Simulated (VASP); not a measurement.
# B6HW3C in VASP: a series of runs

B6HW3C is run at these levels: PBEsol; tasks: single point.

Everything below comes from runs of VASP 6.6.1. Logs are shortened: lines on timing, memory, paths and dates and some standing lists are left out, and cuts for length are marked.

### 1 The cell of the first run

The cell holds a slab with vacuum, 11 atoms: a = 3.010 Å, b = 3.317 Å, c = 27.051 Å, α = 90.00°, β = 90.00°, γ = 90.00°.

### 2 Single point, PBEsol

The input, INCAR:

```
ALGO = Normal
DIPOL = 0.5 0.5 0.479
EDIFF = 1E-6
ENCUT = 520
GGA = PS
IDIPOL = 3
ISIF = 2
ISMEAR = 0
LASPH = T
LCHARG = F
LDIPOL = T
LREAL = F
LWAVE = F
NBANDS = 44
NELM = 60
PREC = Accurate
SIGMA = 0.1
```

The input, KPOINTS:

```
k-points
0
Gamma
  10 9 1
```

The input, POSCAR:

```
B6HW3C
1.0
    3.0098682810      0.0000000000      0.0000000000
    0.0000000000      3.3167931255      0.0000000000
    0.0000000000      0.0000000000     27.0509930490
B W C H
6 3 1 1
Direct
    0.0000000000      0.5000000000      0.3142213665
    0.0000000000      0.5000000000      0.3784610880
    0.5000000000      0.5000000000      0.4105809488
    0.5000000000      0.5000000000      0.4752417719
    0.0000000000      0.5000000000      0.5088219831
    0.0000000000      0.5000000000      0.5713488207
    0.5000000000      0.0000000000      0.3463412273
    0.0000000000      0.0000000000      0.4427577735
    0.5000000000      0.0000000000      0.5338868612
    0.0000000000      0.5000000000      0.6223760688
    0.0000000000      0.5000000000      0.6623421165
```

Potentials or basis: VASP PAW PBE potentials, release 64 (B, W_sv, C, H).

On the command line:

```console
cat potpaw_PBE.64/B/POTCAR potpaw_PBE.64/W_sv/POTCAR potpaw_PBE.64/C/POTCAR potpaw_PBE.64/H/POTCAR > POTCAR
mpirun -np 1 vasp_std > vasp.out
```

OUTCAR:

```text
EDIFF = 1E-6
   ENCUT = 520
   GGA = PS
   ISIF = 2
   ISMEAR = 0
   LASPH = T
   LREAL = F
   NELM = 60
   PREC = Accurate

 ion  position               nearest neighbor table
   1  0.000  0.500  0.314-   2 1.74   7 2.40   7 2.40   7 2.40   7 2.40
   2  0.000  0.500  0.378-   1 1.74   3 1.74   3 1.74   7 2.40   7 2.40   7 2.40   7 2.40   8 2.40
                             8 2.40
   3  0.500  0.500  0.411-   2 1.74   2 1.74   4 1.75   7 2.40   7 2.40   8 2.40   8 2.40   8 2.40
                             8 2.40
   4  0.500  0.500  0.475-   3 1.75   5 1.76   5 1.76   9 2.29   9 2.29   8 2.41   8 2.41   8 2.41
                             8 2.41
   5  0.000  0.500  0.509-   6 1.69   4 1.76   4 1.76   9 2.34   9 2.34   9 2.34   9 2.34   8 2.44
                             8 2.44
   6  0.000  0.500  0.571-  10 1.38   5 1.69   9 2.46   9 2.46   9 2.46   9 2.46
   7  0.500  0.000  0.346-   3 2.40   3 2.40   2 2.40   2 2.40   2 2.40   2 2.40   1 2.40   1 2.40
                             1 2.40   1 2.40   8 3.01   8 3.01
   8  0.000  0.000  0.443-   3 2.40   3 2.40   3 2.40   3 2.40   2 2.40   2 2.40   4 2.41   4 2.41
                             4 2.41   4 2.41   5 2.44   5 2.44   9 2.89   9 2.89   7 3.01   7 3.01
   9  0.500  0.000  0.534-   4 2.29   4 2.29   5 2.34   5 2.34   5 2.34   5 2.34   6 2.46   6 2.46
                             6 2.46   6 2.46   8 2.89   8 2.89
  10  0.000  0.500  0.622-  11 1.08   6 1.38
  11  0.000  0.500  0.662-  10 1.08

  LATTYP: Found a simple orthorhombic cell.
 ALAT       =     3.0098682810
 B/A-ratio  =     1.1019728493
 C/A-ratio  =     8.9874341744

  Lattice vectors:

 A1 = (   3.0098682810,   0.0000000000,   0.0000000000)
 A2 = (   0.0000000000,   3.3167931255,   0.0000000000)
 A3 = (   0.0000000000,   0.0000000000,  27.0509930490)

Analysis of symmetry for initial positions (statically):
=====================================================================
 Subroutine PRICEL returns:
 Original cell was already a primitive cell.

 Routine SETGRP: Setting up the symmetry group for a
 simple orthorhombic supercell.

 Subroutine GETGRP returns: Found  4 space group operations
 (whereof  4 operations were pure point group operations)
 out of a pool of  8 trial point group operations.

The static configuration has the point symmetry C_2v.

Analysis of symmetry for dynamics (positions and initial velocities):
=====================================================================
 Subroutine PRICEL returns:
 Original cell was already a primitive cell.

 Routine SETGRP: Setting up the symmetry group for a
 simple orthorhombic supercell.

 Subroutine GETGRP returns: Found  4 space group operations
 (whereof  4 operations were pure point group operations)
[... 142 lines left out ...]
  Fermi-wavevector in a.u.,A,eV,Ry     =   1.018348  1.924399 14.109688  1.037033
  Thomas-Fermi vector in A             =   2.151801
   LORBIT       =      0    0 simple, 1 ext, 2 COOP (PROOUT), +10 PAW based schemes
   GGA     = PS    functional components
   LHFCALC =     F    Hartree Fock is set to
   AEXX    =    0.0000 exact exchange contribution
   IVDW    =     0    specifies the selected vdW correction
   LEPSILON=     F    determine dielectric tensor
   LRPA    =     F    only Hartree local field effects (RPA)
 non-spin polarized calculation
 Gauss-broadening in eV      SIGMA  =   0.10
  energy-cutoff  :      520.00
  volume of cell :      270.05
 maximum number of plane-waves:      7343
 NGX is ok and might be reduce to    24
   NGX = 11   NGY = 13   NGZ =101

 dipolmoment           0.000000      0.000000      0.001262 electrons x Angstroem

 number of electron      64.9999997 magnetization

 dipolmoment           0.000000      0.000000     -0.142057 electrons x Angstroem

 Free energy of the ion-electron system (eV)
  ---------------------------------------------------
  ext. energy  EPLUGINS =         0.00000000
  ---------------------------------------------------
  free energy    TOTEN  =       -92.19296199 eV

  energy without entropy =      -92.17046192  energy(sigma->0) =      -92.18171196

 E-fermi :   0.7173     XC(G=0):  -5.3143

 val. band max:        0.7108511333   @ k =   0.5000   0.2222   0.0000
 cond. band min:       0.7381657570   @ k =   0.3000   0.0000   0.0000
 fundamental gap:      0.0273146237
 Fermi energy:         0.7173108019

 k-point     1 :       0.0000    0.0000    0.0000
  band No.  band energies     occupation
      1     -74.3445      2.00000
      2     -74.1313      2.00000
      3     -73.9652      2.00000
      4     -38.7758      2.00000
      5     -38.6497      2.00000
      6     -38.4355      2.00000
[... 1117 lines left out ...]
     43       5.4642      0.00000
     44       5.6376      0.00000

 [... further k-points ...]

------------------------ aborting loop because EDIFF is reached ----------------------------------------

 vacuum level on the upper side and lower side of the slab       (xc-potential included)        -1.479         1.036

  FORCE on cell =-STRESS in cart. coord.  units (eV):
  Direction    XX          YY          ZZ          XY          YZ          ZX
  --------------------------------------------------------------------------------------
  -------------------------------------------------------------------------------------
  Total       -3.8581611    -10.6989626      0.3592597      0.0000000      0.0000000      0.0000000
  in kB      -22.8897923    -63.4750665      2.1314247      0.0000000      0.0000000      0.0000000
  external PRESSURE =     -28.0778114 kB  Pullay stress =       0.0000000 kB

 VOLUME and BASIS-vectors are now :
 -----------------------------------------------------------------------------
  energy-cutoff  :      520.00
  volume of cell :      270.05
      direct lattice vectors                 reciprocal lattice vectors
     3.009868281  0.000000000  0.000000000     0.332240453  0.000000000  0.000000000
     0.000000000  3.316793125  0.000000000     0.000000000  0.301496042  0.000000000
     0.000000000  0.000000000 27.050993049     0.000000000  0.000000000  0.036967220

 POSITION                                       TOTAL-FORCE (eV/Angst)
 -----------------------------------------------------------------------------------
      0.00000      1.65840      8.50000         0.000000      0.000000      0.435354
      0.00000      1.65840     10.23775         0.000000      0.000000      0.069443
      1.50493      1.65840     11.10662         0.000000      0.000000      0.247001
      1.50493      1.65840     12.85576         0.000000      0.000000      0.016910
      0.00000      1.65840     13.76414         0.000000      0.000000      0.009778
      0.00000      1.65840     15.45555         0.000000      0.000000     -0.025991
      1.50493      0.00000      9.36887         0.000000      0.000000     -0.793574
      0.00000      0.00000     11.97704         0.000000      0.000000     -0.016389
      1.50493      0.00000     14.44217         0.000000      0.000000      0.009252
      0.00000      1.65840     16.83589         0.000000      0.000000      0.033564
      0.00000      1.65840     17.91701         0.000000      0.000000      0.014653
 -----------------------------------------------------------------------------------
    total drift:                                0.000000      0.000000     -0.000218

  FREE ENERGIE OF THE ION-ELECTRON SYSTEM (eV)
  ---------------------------------------------------
  free  energy   TOTEN  =       -92.1929619941 eV

  energy  without entropy=      -92.1704619244  energy(sigma->0) =      -92.18171196

 vacuum level on the upper side and lower side of the slab         3.589         6.143
```

OSZICAR:

```text
N       E                     dE             d eps       ncg     rms          rms(c)
DAV:   1     0.577104624970E+03    0.57710E+03   -0.36178E+04  3192   0.131E+03
DAV:   2    -0.706289561361E+02   -0.64773E+03   -0.62643E+03  3136   0.375E+02
DAV:   3    -0.103955528572E+03   -0.33327E+02   -0.32199E+02  3236   0.842E+01
[... 24 lines left out ...]
DAV:  28    -0.921929386167E+02   -0.22864E-04   -0.64443E-06  2888   0.798E-03    0.195E-03
DAV:  29    -0.921929509191E+02   -0.12302E-04   -0.12435E-06  2372   0.394E-03    0.189E-03
DAV:  30    -0.921929580235E+02   -0.71044E-05   -0.34964E-07  2068   0.241E-03    0.112E-03
DAV:  31    -0.921929613109E+02   -0.32874E-05   -0.22110E-07  1952   0.143E-03    0.510E-04
DAV:  32    -0.921929619941E+02   -0.68321E-06   -0.13886E-07  1888   0.138E-03
   1 F= -.92192962E+02 E0= -.92181712E+02  d E =-.225001E-01
```

stdout:

```text
POSCAR found type information on POSCAR B W C H
 POSCAR found :  4 types and      11 ions
 scaLAPACK will be used
 -----------------------------------------------------------------------------
|                                                                             |
|                                                                             |
|     You enforced a specific xc type in the INCAR file but a different       |
|     I HOPE YOU KNOW WHAT YOU ARE DOING!                                     |
|                                                                             |
 -----------------------------------------------------------------------------

 LDA part: xc-table for (Slater+PW92), standard interpolation
 POSCAR, INCAR and KPOINTS ok, starting setup
 FFT: planning ... GRIDC
 FFT: planning ... GRID_SOFT
 FFT: planning ... GRID
 WAVECAR not read
 entering main loop
```

Run time: 36 min. Hardware: 1 thread of Intel Xeon 8259CL, shared host; peak memory 0.55 GiB.

What came out:

- Free energy: -92.1930 eV
- Largest force: 0.794 eV/Å
- Band gap on the k mesh: zero (an odd number of electrons rules out a gap without spin polarisation)

Forces on the atoms (eV/Å):
```
B    0.000  0.000  0.435
B    0.000  0.000  0.069
B    0.000  0.000  0.247
B    0.000  0.000  0.017
B    0.000  0.000  0.010
B    0.000  0.000 -0.026
W    0.000  0.000 -0.794
W    0.000  0.000 -0.016
W    0.000  0.000  0.009
C    0.000  0.000  0.034
H    0.000  0.000  0.015
```

Caveat: the PAW data sets were made with another functional, which shifts forces and pressure a little; spin-orbit coupling is left out, which moves the levels of the heavy elements; an odd number of electrons without spin polarisation forces a metal; a magnetic or distorted state may lie lower.

### 3 Single point, PBEsol

The input, INCAR:

```
SYSTEM = B6HW3C
ALGO = Normal
DIPOL = 0.5 0.5 0.474
EDIFF = 1E-6
ENCUT = 520
GGA = PS
IDIPOL = 3
ISIF = 2
ISMEAR = 0
LASPH = .True.
LCHARG = .False.
LDIPOL = .True.
LREAL = .False.
LWAVE = .False.
NBANDS = 44
NELM = 80
PREC = Accurate
SIGMA = 0.1
```

The input, KPOINTS:

```
k-points
0
Gamma
  10 9 1
  0 0 0
```

The input, POSCAR:

```
B6HW3C
1.0
    3.0098682810      0.0000000000      0.0000000000
    0.0000000000      3.3167931255      0.0000000000
    0.0000000000      0.0000000000     27.0509930490
B W C H
6 3 1 1
Direct
    0.0000000000      0.5000000000      0.3142213665
    0.0000000000      0.5000000000      0.3784610880
    0.5000000000      0.5000000000      0.4105809488
    0.5000000000      0.5004241330      0.4741498464
    0.0000000000      0.5004039328      0.5074958334
    0.0000000000      0.5003984739      0.5726168915
    0.5000000000      0.0000000000      0.3463412273
    0.0000000000      0.0006194490      0.4454174326
    0.5000000000      0.0002894533      0.5373487637
    0.5000000000      0.5002450305      0.5952793539
    0.5000000000      0.5002224871      0.6359928947
```

Potentials or basis: VASP PAW PBE potentials, release 64 (B, W_sv, C, H).

On the command line:

```console
cat potpaw_PBE.64/B/POTCAR potpaw_PBE.64/W_sv/POTCAR potpaw_PBE.64/C/POTCAR potpaw_PBE.64/H/POTCAR > POTCAR
mpirun -np 1 vasp_std > vasp.out
```

Wall time 30 min (1 thread of Intel Xeon 8259CL, shared host); peak memory 0.56 GiB.

Results (log left out):

| Quantity | Value |
| --- | --- |
| Free energy | -95.4126 eV |
| Largest force | 0.393 eV/Å |
| Band gap on the k mesh | zero (an odd number of electrons rules out a gap without spin polarisation) |

Forces in eV/Å, atoms in the order of the input:
```
B    0.000  0.002  0.390
B    0.000  0.003  0.015
B    0.000  0.007 -0.072
B    0.000  0.000  0.009
B    0.000 -0.001 -0.010
B    0.000 -0.003  0.019
W    0.000 -0.006 -0.393
W    0.000 -0.008 -0.007
W    0.000  0.004  0.005
C    0.000  0.002  0.017
H    0.000  0.000  0.028
```

Levels at points of the mesh, in eV from the Fermi level:
```
           k point  band 29  band 30  band 31  band 32  band 33  band 34  band 35  band 36  band 37  band 38
(0.00, 0.00, 0.00)    -3.65    -0.85    -0.49     0.18     0.20     0.55     0.89     1.26     1.39     1.40
(0.50, 0.00, 0.00)    -2.38    -2.19    -1.76    -1.28    -1.07     0.27     1.35     1.55     2.16     2.28
```

Caveat: the PAW data sets were made with another functional, which shifts forces and pressure a little; spin-orbit coupling is left out, which moves the levels of the heavy elements; an odd number of electrons without spin polarisation forces a metal; a magnetic or distorted state may lie lower.

The gap in the log of VASP goes by the Fermi energy; the results here count the filled bands.